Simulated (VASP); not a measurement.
# LaB6 (Pm-3m) in VASP: further runs

LaB6 is run at these levels: BLYP+D3(BJ), BLYP; tasks: single point.

Program: VASP 6.6.1. These are calculated values, not measurements. Logs are shortened: lines on timing, memory, paths and dates and some standing lists are left out, and cuts for length are marked.

**1. The cell of the first run**

The structure is cubic, space group Pm-3m (No. 221). The conventional cell has a = 4.116 Å, b = 4.116 Å, c = 4.116 Å, α = 90.00°, β = 90.00°, γ = 90.00°. Within 4.0 Å of La (site symmetry m-3m) lie 24 B at 3.02 Å. B (site symmetry 4mm) has 5 B at 1.64 to 1.75 Å within 2.2 Å.

**2. Single point, BLYP+D3(BJ)**

INCAR reads:

```
SYSTEM = LaB6
AGGAC    = 1.0          
AGGAX    = 1.0          
ALDAC    = 0.0          
ALDAX    = 1.0          
ALGO     = Normal         ! electronic algorithm
EDIFF    = 1E-6           ! SCF threshold, eV
ENCUT    = 520            ! plane-wave cutoff, eV
GGA      = B5             ! functional
ISIF     = 2              ! what is computed and relaxed
ISMEAR   = 0              ! smearing method
IVDW     = 12             ! dispersion correction
LASPH    = .TRUE.         ! aspherical terms in the spheres
LCHARG   = .TRUE.         ! write CHGCAR
LELF     = .TRUE.         ! ELF
LREAL    = .FALSE.        ! projectors in reciprocal space
LVHAR    = .TRUE.       
LWAVE    = .FALSE.        ! write WAVECAR
NBANDS   = 24             ! bands
NELM     = 60             ! most SCF steps
PREC     = Accurate       ! precision mode
SIGMA    = 0.1            ! smearing width, eV
VDW_A1   = 0.4298       
VDW_A2   = 4.2359       
VDW_S6   = 1.0          
VDW_S8   = 2.6996
```

KPOINTS reads:

```
k-points
0
G
  8 8 8
  0 0 0
```

POSCAR reads:

```
LaB6
1.0
    4.1163390559      0.0000000000      0.0000000000
    0.0000000000      4.1163390559      0.0000000000
    0.0000000000      0.0000000000      4.1163390559
La B
1 6
Direct
    0.0000000000      0.0000000000      0.0000000000
    0.1994120298      0.5000000000      0.5000000000
    0.5000000000      0.1994120298      0.5000000000
    0.8005879702      0.5000000000      0.5000000000
    0.5000000000      0.8005879702      0.5000000000
    0.5000000000      0.5000000000      0.1994120298
    0.5000000000      0.5000000000      0.8005879702
```

Potentials or basis: VASP PAW PBE potentials, release 64 (La, B).

Started as:

```
> cat potpaw_PBE.64/La/POTCAR potpaw_PBE.64/B/POTCAR > POTCAR
> mpirun -np 1 vasp_std > vasp.out
```

OUTCAR:

```text
SYSTEM = LaB6
   EDIFF = 1E-6
   ENCUT = 520
   GGA = B5
   ISIF = 2
   ISMEAR = 0
   IVDW = 12
   LASPH = .TRUE.
   LREAL = .FALSE.
   NELM = 60
   PREC = Accurate
 IVDW          = 12

 ion  position               nearest neighbor table
   1  0.000  0.000  0.000-
   2  0.199  0.500  0.500-   4 1.64   3 1.75   5 1.75   6 1.75   7 1.75
   3  0.500  0.199  0.500-   5 1.64   4 1.75   2 1.75   6 1.75   7 1.75
   4  0.801  0.500  0.500-   2 1.64   3 1.75   5 1.75   6 1.75   7 1.75
   5  0.500  0.801  0.500-   3 1.64   2 1.75   4 1.75   6 1.75   7 1.75
   6  0.500  0.500  0.199-   7 1.64   3 1.75   4 1.75   5 1.75   2 1.75
   7  0.500  0.500  0.801-   6 1.64   3 1.75   4 1.75   5 1.75   2 1.75

  LATTYP: Found a simple cubic cell.
 ALAT       =     4.1163390559

  Lattice vectors:

 A1 = (   4.1163390559,   0.0000000000,   0.0000000000)
 A2 = (   0.0000000000,   4.1163390559,   0.0000000000)
 A3 = (   0.0000000000,   0.0000000000,   4.1163390559)

Analysis of symmetry for initial positions (statically):
=====================================================================
 Subroutine PRICEL returns:
 Original cell was already a primitive cell.

 Routine SETGRP: Setting up the symmetry group for a
 simple cubic supercell.

 Subroutine GETGRP returns: Found 48 space group operations
 (whereof 48 operations were pure point group operations)
 out of a pool of 48 trial point group operations.

The static configuration has the point symmetry O_h .

Analysis of symmetry for dynamics (positions and initial velocities):
=====================================================================
 Subroutine PRICEL returns:
 Original cell was already a primitive cell.

 Routine SETGRP: Setting up the symmetry group for a
 simple cubic supercell.

 Subroutine GETGRP returns: Found 48 space group operations
 (whereof 48 operations were pure point group operations)
 out of a pool of 48 trial point group operations.

The dynamic configuration has the point symmetry O_h .

 Subroutine INISYM returns: Found 48 space group operations
 (whereof 48 operations are pure point group operations),
 and found     1 'primitive' translations

----------------------------------------------------------------------------------------

                                     Primitive cell

  volume of cell :      69.7483

  direct lattice vectors                    reciprocal lattice vectors
     4.116339056  0.000000000  0.000000000     0.242934313  0.000000000  0.000000000
     0.000000000  4.116339056  0.000000000     0.000000000  0.242934313  0.000000000
     0.000000000  0.000000000  4.116339056     0.000000000  0.000000000  0.242934313

  length of vectors
     4.116339056  4.116339056  4.116339056     0.242934313  0.242934313  0.242934313

  position of ions in fractional coordinates (direct lattice)
     0.000000000  0.000000000  0.000000000
     0.199412030  0.500000000  0.500000000
     0.500000000  0.199412030  0.500000000
     0.800587970  0.500000000  0.500000000
     0.500000000  0.800587970  0.500000000
     0.500000000  0.500000000  0.199412030
     0.500000000  0.500000000  0.800587970

  ion indices of the primitive-cell ions
   primitive index   ion index
                 1           1
                 2           2
                 3           3
                 4           4
                 5           5
                 6           6
                 7           7

----------------------------------------------------------------------------------------

 KPOINTS: k-points

Automatic generation of k-mesh.
 Grid dimensions read from file:
 generate k-points for:    8    8    8

 Generating k-lattice:

  Cartesian coordinates                     Fractional coordinates (reciprocal lattice)
     0.030366789  0.000000000  0.000000000     0.125000000  0.000000000  0.000000000
     0.000000000  0.030366789  0.000000000     0.000000000  0.125000000  0.000000000
     0.000000000  0.000000000  0.030366789     0.000000000  0.000000000  0.125000000

  Length of vectors
     0.030366789  0.030366789  0.030366789

  Shift w.r.t. Gamma in fractional coordinates (k-lattice)
     0.000000000  0.000000000  0.000000000

 Subroutine IBZKPT returns following result:
 ===========================================

 Found     35 irreducible k-points:

 Following reciprocal coordinates:
            Coordinates               Weight
  0.000000  0.000000  0.000000      1.000000
  0.125000  0.000000  0.000000      6.000000
  0.250000  0.000000  0.000000      6.000000
  0.375000  0.000000  0.000000      6.000000
  0.500000  0.000000  0.000000      3.000000
  0.125000  0.125000  0.000000     12.000000
[... 16 lines left out ...]
  0.375000  0.375000  0.125000     24.000000
  0.500000  0.375000  0.125000     24.000000
 [... further k-points ...]
   k-points           NKPTS =     35   k-points in BZ     NKDIM =     35   number of bands    NBANDS=     24
   number of dos      NEDOS =    301   number of ions     NIONS =      7
   total plane-waves  NPLWV =  32768
   dimension x,y,z NGX =    32 NGY =   32 NGZ =   32
   dimension x,y,z NGXF=    64 NGYF=   64 NGZF=   64
   ions per type =               1   6
   NGX,Y,Z   is equivalent  to a cutoff of  12.92, 12.92, 12.92 a.u.
   NGXF,Y,Z  is equivalent  to a cutoff of  25.85, 25.85, 25.85 a.u.
 SYSTEM =  LaB6
   PREC   = accura    normal or accurate (medium, high low for compatibility)
   ISTART =      0    job   : 0-new  1-cont  2-samecut
   ICHARG =      2    charge: 1-file 2-atom 10-const
   ISPIN  =      1    spin polarized calculation?
   LNONCOLLINEAR =      F non collinear calculations
   LSORBIT =      F    spin-orbit coupling
   LASPH  =      T    aspherical Exc in radial PAW
   ENCUT  =  520.0 eV  38.22 Ry    6.18 a.u.   7.65  7.65  7.65*2*pi/ulx,y,z
   NELM   =     60;   NELMIN=  2; NELMDL= -5     # of ELM steps
   EDIFF  = 0.1E-05   stopping-criterion for ELM
   LREAL  =      F    real-space projection
   EDIFFG = 0.1E-04   stopping-criterion for IOM
   NSW    =      0    number of steps for IOM
   IBRION =     -1    ionic relax: 0-MD 1-quasi-New 2-CG
   NFREE  =      0    steps in history (QN), initial steepest desc. (CG)
   ISIF   =      2    stress and relaxation
   ISYM   =      2    0-nonsym 1-usesym 2-fastsym
   POTIM  = 0.5000    time-step for ionic-motion
   TEBEG  =    0.0;   TEEND  =   0.0 temperature during run
   PSTRESS=    0.0 pullay stress
   NELECT =      29.0000    total number of electrons
   NUPDOWN=      -1.0000    fix difference up-down
   EMIN   =  10.00;   EMAX   =-10.00  energy-range for DOS
   EFERMI =   0.00;   METHOD = LEGACY
   ISMEAR =     0;   SIGMA  =   0.10  broadening in eV -4-tet -1-fermi 0-gaus
   EFERMI_NEDOS =   21; number of points for ismear=-14 and -15
   IALGO  =     38    algorithm
   IMIX   =      4    mixing-type and parameters
     AMIX     =   0.40;   BMIX     =  1.00
     AMIX_MAG =   1.60;   BMIX_MAG =  1.00
  volume/ion in A,a.u.               =       9.96        67.24
  Fermi-wavevector in a.u.,A,eV,Ry     =   1.221883  2.309024 20.313478  1.492999
  Thomas-Fermi vector in A             =   2.357050
   LORBIT       =      0    0 simple, 1 ext, 2 COOP (PROOUT), +10 PAW based schemes
   GGA     = B5    functional components
   LHFCALC =     F    Hartree Fock is set to
   AEXX    =    0.0000 exact exchange contribution
   IVDW    =    12    specifies the selected vdW correction
   LEPSILON=     F    determine dielectric tensor
   LRPA    =     F    only Hartree local field effects (RPA)
 non-spin polarized calculation
 Gauss-broadening in eV      SIGMA  =   0.10
  energy-cutoff  :      520.00
  volume of cell :       69.75
 maximum number of plane-waves:      1924
 NGX is ok and might be reduce to    32
   NGX = 15   NGY = 15   NGZ = 15

 number of electron      29.0000001 magnetization

 Free energy of the ion-electron system (eV)
  ---------------------------------------------------
  ext. energy  EPLUGINS =         0.00000000
  ---------------------------------------------------
  free energy    TOTEN  =       -44.13411394 eV

  energy without entropy =      -44.12960780  energy(sigma->0) =      -44.13186087

 E-fermi :   9.2938     XC(G=0): -10.7221

 val. band max:        9.1893789401   @ k =   0.3750   0.2500   0.1250
 cond. band min:       9.3025554221   @ k =   0.2500   0.2500   0.0000
 fundamental gap:      0.1131764820
 Fermi energy:         9.2937520168

 k-point     1 :       0.0000    0.0000    0.0000
  band No.  band energies     occupation
      1     -23.7728      2.00000
      2      -7.4849      2.00000
      3      -7.4849      2.00000
      4      -7.4849      2.00000
      5      -6.2401      2.00000
      6       1.3832      2.00000
[... 16 lines left out ...]
     23      11.1724      0.00000
     24      12.4146      0.00000

 k-point     2 :       0.1250    0.0000    0.0000
  band No.  band energies     occupation
      1     -23.7689      2.00000
      2      -7.6564      2.00000
      3      -7.4723      2.00000
      4      -7.4723      2.00000
      5      -6.0602      2.00000
      6       0.5706      2.00000
[... 16 lines left out ...]
     23      11.4027      0.00000
     24      12.4130      0.00000

 k-point     3 :       0.2500    0.0000    0.0000
  band No.  band energies     occupation
      1     -23.7594      2.00000
      2      -7.9705      2.00000
      3      -7.4415      2.00000
      4      -7.4415      2.00000
      5      -5.7088      2.00000
      6      -0.3861      2.00000
[... 16 lines left out ...]
     23      11.9173      0.00000
     24      11.9610      0.00000
[... 514 lines left out ...]
 k-point    23 :       0.3750    0.3750    0.1250
  band No.  band energies     occupation
      1     -23.7242      2.00000
      2      -7.9443      2.00000
      3      -7.8517      2.00000
      4      -7.4222      2.00000
      5      -5.5595      2.00000
      6      -0.3136      2.00000
[... 16 lines left out ...]
     23      12.0593      0.00000
     24      12.7933      0.00000

 k-point    24 :       0.5000    0.3750    0.1250
  band No.  band energies     occupation
      1     -23.7204      2.00000
      2      -7.9732      2.00000
      3      -7.8431      2.00000
      4      -7.4088      2.00000
      5      -5.5999      2.00000
      6      -0.3303      2.00000
[... 16 lines left out ...]
     23      12.3949      0.00000
     24      12.8064      0.00000

 [... further k-points ...]

------------------------ aborting loop because EDIFF is reached ----------------------------------------

 Edisp (eV)   -4.17445

 E8    (eV) :    -3.0157

  FORCE on cell =-STRESS in cart. coord.  units (eV):
  Direction    XX          YY          ZZ          XY          YZ          ZX
  --------------------------------------------------------------------------------------
  -------------------------------------------------------------------------------------
  Total      -0.04243    -0.04243    -0.04243     0.00000     0.00000     0.00000
  in kB      -0.97471    -0.97471    -0.97471     0.00000     0.00000     0.00000
  external pressure =       -0.97 kB  Pullay stress =        0.00 kB

 VOLUME and BASIS-vectors are now :
 -----------------------------------------------------------------------------
  energy-cutoff  :      520.00
  volume of cell :       69.75
      direct lattice vectors                 reciprocal lattice vectors
     4.116339056  0.000000000  0.000000000     0.242934313  0.000000000  0.000000000
     0.000000000  4.116339056  0.000000000     0.000000000  0.242934313  0.000000000
     0.000000000  0.000000000  4.116339056     0.000000000  0.000000000  0.242934313

 POSITION                                       TOTAL-FORCE (eV/Angst)
 -----------------------------------------------------------------------------------
      0.00000      0.00000      0.00000         0.000000      0.000000      0.000000
      0.82085      2.05817      2.05817        -0.005121      0.000000     -0.000000
      2.05817      0.82085      2.05817        -0.000000     -0.005121      0.000000
      3.29549      2.05817      2.05817         0.005121     -0.000000      0.000000
      2.05817      3.29549      2.05817         0.000000      0.005121      0.000000
      2.05817      2.05817      0.82085        -0.000000      0.000000     -0.005121
      2.05817      2.05817      3.29549        -0.000000     -0.000000      0.005121
 -----------------------------------------------------------------------------------
    total drift:                                0.000000      0.000000     -0.000000

  FREE ENERGIE OF THE ION-ELECTRON SYSTEM (eV)
  ---------------------------------------------------
  free  energy   TOTEN  =       -48.3085613233 eV

  energy  without entropy=      -48.3040551831  energy(sigma->0) =      -48.30630825
```

Run time: 85 s. Hardware: 1 thread of Intel Xeon Platinum 8259CL at 2.50GHz (Skylake/Cascade Lake), shared host; peak memory 0.22 GiB.

Results:

- Free energy: -48.3086 eV
- Pressure: -0.1 GPa
- Largest force: 0.005 eV/Å
- Dispersion energy per atom: -0.596 eV

Forces in eV/Å, atoms in the order of the input:
```
La   0.000  0.000  0.000
B   -0.005  0.000  0.000
B    0.000 -0.005  0.000
B    0.005  0.000  0.000
B    0.000  0.005  0.000
B    0.000  0.000 -0.005
B    0.000  0.000  0.005
```

Caveat: the PAW data sets were made with another functional, which shifts forces and pressure a little; spin-orbit coupling is left out, which moves the levels of the heavy elements; pairwise dispersion overbinds metals, which lowers pressure and volume.

**3. Single point, BLYP**

This run uses another cell than the first one, of 10.49 Å³/atom, 1.052 times its volume.

INCAR reads:

```
SYSTEM = LaB6
  PREC = Accurate
  ENCUT = 520
  EDIFF = 1E-6
  ISMEAR = 0
  SIGMA = 0.1
  LREAL = .FALSE.
  LASPH = .TRUE.
  NELM = 100
  ALGO = Normal
  ISIF = 2
  LWAVE = .FALSE.
  LCHARG = .FALSE.
  GGA = B5
  ALDAX = 1.0
  AGGAX = 1.0
  AGGAC = 1.0
  ALDAC = 0.0
  NBANDS = 24
```

KPOINTS reads:

```
Automatic mesh
0
G
  8 8 8
  0 0 0
```

POSCAR reads:

```
LaB6
1.0
    4.1870201034      0.0000000000      0.0000000000
    0.0000000000      4.1870201034      0.0000000000
    0.0000000000      0.0000000000      4.1870201034
La B
1 6
Direct
    0.0000000000      0.0000000000      0.0000000000
    0.2000947195      0.5000000000      0.5000000000
    0.5000000000      0.2000947195      0.5000000000
    0.7999052805      0.5000000000      0.5000000000
    0.5000000000      0.7999052805      0.5000000000
    0.5000000000      0.5000000000      0.2000947195
    0.5000000000      0.5000000000      0.7999052805
```

Potentials or basis: VASP PAW PBE potentials, release 64 (La, B).

Started as:

```
> cat potpaw_PBE.64/La/POTCAR potpaw_PBE.64/B/POTCAR > POTCAR
> mpirun -np 1 vasp_std > vasp.out
```

It took 82 s on 1 thread of Intel Xeon Platinum 8259CL at 2.50GHz (Skylake/Cascade Lake), shared host; peak memory 0.21 GiB.

Results (log left out):

* Free energy: -44.2348 eV
* Pressure: -0.1 GPa
* Largest force: 0.004 eV/Å

Forces in eV/Å, atoms in the order of the input:
```
La   0.000  0.000  0.000
B   -0.004  0.000  0.000
B    0.000 -0.004  0.000
B    0.004  0.000  0.000
B    0.000  0.004  0.000
B    0.000  0.000 -0.004
B    0.000  0.000  0.004
```

Levels at points of the mesh, in eV from the Fermi level:
| k point | band 12 | band 13 | band 14 | band 15 | band 16 | band 17 |
| --- | --- | --- | --- | --- | --- | --- |
| (0.00, 0.00, 0.00) | -1.80 | -1.80 | -1.80 | 0.20 | 0.20 | 0.20 |
| (0.50, 0.00, 0.00) | -3.36 | -3.21 | -2.23 | -1.45 | 1.22 | 1.58 |
| (0.50, 0.50, 0.00) | -4.28 | -2.92 | -2.92 | 0.92 | 0.92 | 1.60 |
| (0.50, 0.50, 0.50) | -2.45 | -2.45 | -2.45 | 1.24 | 1.45 | 1.45 |

Caveat: the PAW data sets were made with another functional, which shifts forces and pressure a little; spin-orbit coupling is left out, which moves the levels of the heavy elements.
